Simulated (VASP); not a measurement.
Something may be wrong with this VASP 6.6.1 calculation of YZn5.

Contents of INCAR:

```
SYSTEM = YZn5
  PREC = Accurate
  ENCUT = 500
  EDIFF = 1E-14
  ISMEAR = -1
  SIGMA = 0.05
  LREAL = .FALSE.
  LASPH = .TRUE.
  NELM = 83
  ALGO = Normal
  ISIF = 2
  LWAVE = .FALSE.
  LCHARG = .FALSE.
  LMAXMIX = 4
  GGA = B5
  ALDAX = 1.0
  AGGAX = 1.0
  AGGAC = 1.0
  ALDAC = 0.0
  IVDW = 12
  VDW_S6 = 1.0
  VDW_S8 = 2.6996
  VDW_A1 = 0.4298
  VDW_A2 = 4.2359
```

File KPOINTS:

```
Automatic mesh
0
G
  6 6 6
  0 0 0
```

The input POSCAR:

```
YZn5
1.0
    5.1850000000      0.0000000000      0.0000000000
   -2.5925000000      4.4903417186      0.0000000000
    0.0000000000      0.0000000000      4.3820000000
Y Zn
1 5
Cartesian
    0.0000000000      0.0000000000      0.0000000000
    2.5925000003      1.4967805727      0.0000000000
   -0.0000000003      2.9935611459      0.0000000000
   -1.2962500000      2.2451708593      2.1910000000
    1.2962500000      2.2451708593      2.1910000000
    2.5925000000      0.0000000000      2.1910000000
```

The input KPOINTS_OPT:

```
path GMKGALHA,LM,KH
20
line-mode
reciprocal
 0.0000000000  0.0000000000  0.0000000000  G
 0.5000000000  0.0000000000  0.0000000000  M

 0.5000000000  0.0000000000  0.0000000000  M
 0.3333333333  0.3333333333  0.0000000000  K

 0.3333333333  0.3333333333  0.0000000000  K
 0.0000000000  0.0000000000  0.0000000000  G

 0.0000000000  0.0000000000  0.0000000000  G
 0.0000000000  0.0000000000  0.5000000000  A

 0.0000000000  0.0000000000  0.5000000000  A
 0.5000000000  0.0000000000  0.5000000000  L

 0.5000000000  0.0000000000  0.5000000000  L
 0.3333333333  0.3333333333  0.5000000000  H

 0.3333333333  0.3333333333  0.5000000000  H
 0.0000000000  0.0000000000  0.5000000000  A

 0.5000000000  0.0000000000  0.5000000000  L
 0.5000000000  0.0000000000  0.0000000000  M

 0.3333333333  0.3333333333  0.0000000000  K
 0.3333333333  0.3333333333  0.5000000000  H
```

Potentials or basis: VASP PAW PBE potentials, release 64 (Y_sv, Zn).

Command:

```console
$ cat potpaw_PBE.64/Y_sv/POTCAR potpaw_PBE.64/Zn/POTCAR > POTCAR
$ mpirun -np 1 vasp_std > vasp.out
```

OUTCAR:

```text
SYSTEM = YZn5
   PREC = Accurate
   ENCUT = 500
   EDIFF = 1E-14
   ISMEAR = -1
   LREAL = .FALSE.
   LASPH = .TRUE.
   NELM = 83
   ISIF = 2
   GGA = B5
   IVDW = 12
 IVDW          = 12

 ion  position               nearest neighbor table
   1  0.000  0.000  0.000-   2 2.99   3 2.99   3 2.99   2 2.99   2 2.99   3 2.99   4 3.39   5 3.39
                             4 3.39   4 3.39   4 3.39   5 3.39   5 3.39   5 3.39   6 3.39   6 3.39
   2  0.667  0.333  0.000-   4 2.65   4 2.65   6 2.65   6 2.65   5 2.65   5 2.65   3 2.99   3 2.99
                             1 2.99   1 2.99   1 2.99   3 2.99
   3  0.333  0.667  0.000-   4 2.65   4 2.65   6 2.65   6 2.65   5 2.65   5 2.65   2 2.99   2 2.99
                             1 2.99   1 2.99   1 2.99   2 2.99
   4  0.000  0.500  0.500-   6 2.59   6 2.59   5 2.59   5 2.59   2 2.65   3 2.65   2 2.65   3 2.65
[... 211 lines left out ...]
  external pressure =      -34.28 kB  Pullay stress =        0.00 kB

 VOLUME and BASIS-vectors are now :
 -----------------------------------------------------------------------------
  energy-cutoff  :      500.00
  volume of cell :      102.02
      direct lattice vectors                 reciprocal lattice vectors
     5.185000000  0.000000000  0.000000000     0.192864031  0.111350100  0.000000000
    -2.592500000  4.490341719  0.000000000     0.000000000  0.222700200  0.000000000
     0.000000000  0.000000000  4.382000000     0.000000000  0.000000000  0.228206298

 POSITION                                       TOTAL-FORCE (eV/Angst)
 -----------------------------------------------------------------------------------
      0.00000      0.00000      0.00000        -0.000000      0.000000      0.000000
      2.59250      1.49678      0.00000         0.000000     -0.000000     -0.000000
     -0.00000      2.99356      0.00000        -0.000000      0.000000      0.000000
     -1.29625      2.24517      2.19100        -0.000000      0.000000      0.000000
      1.29625      2.24517      2.19100        -0.000000      0.000000      0.000000
      2.59250      0.00000      2.19100        -0.000000      0.000000      0.000000
 -----------------------------------------------------------------------------------
    total drift:                               -0.000000      0.000000     -0.000000

  FREE ENERGIE OF THE ION-ELECTRON SYSTEM (eV)
  ---------------------------------------------------
  free  energy   TOTEN  =       -14.2841084113 eV

  energy  without entropy=      -14.2673842909  energy(sigma->0) =      -14.27574635
```

On the terminal:

```text
POSCAR found type information on POSCAR Y Zn
 POSCAR found :  2 types and       6 ions
[... 36 lines left out ...]
 Start KPOINTS_OPT (optional k-point list driver)
k-point batch [1-28\180]
```

Q: Diagnose the run.

A: The calculation hadn't finished when its time ran out. The input holds a flaw that was put in on purpose: threshold below the noise (EDIFF = 1e-14).

The BLYP+D3(BJ) band structure behind this (6 atoms in its input) was stopped at its time limit after 6 min of wall time on one MPI rank of Intel Xeon Platinum 8488C (Sapphire Rapids). The host was shared with other jobs.
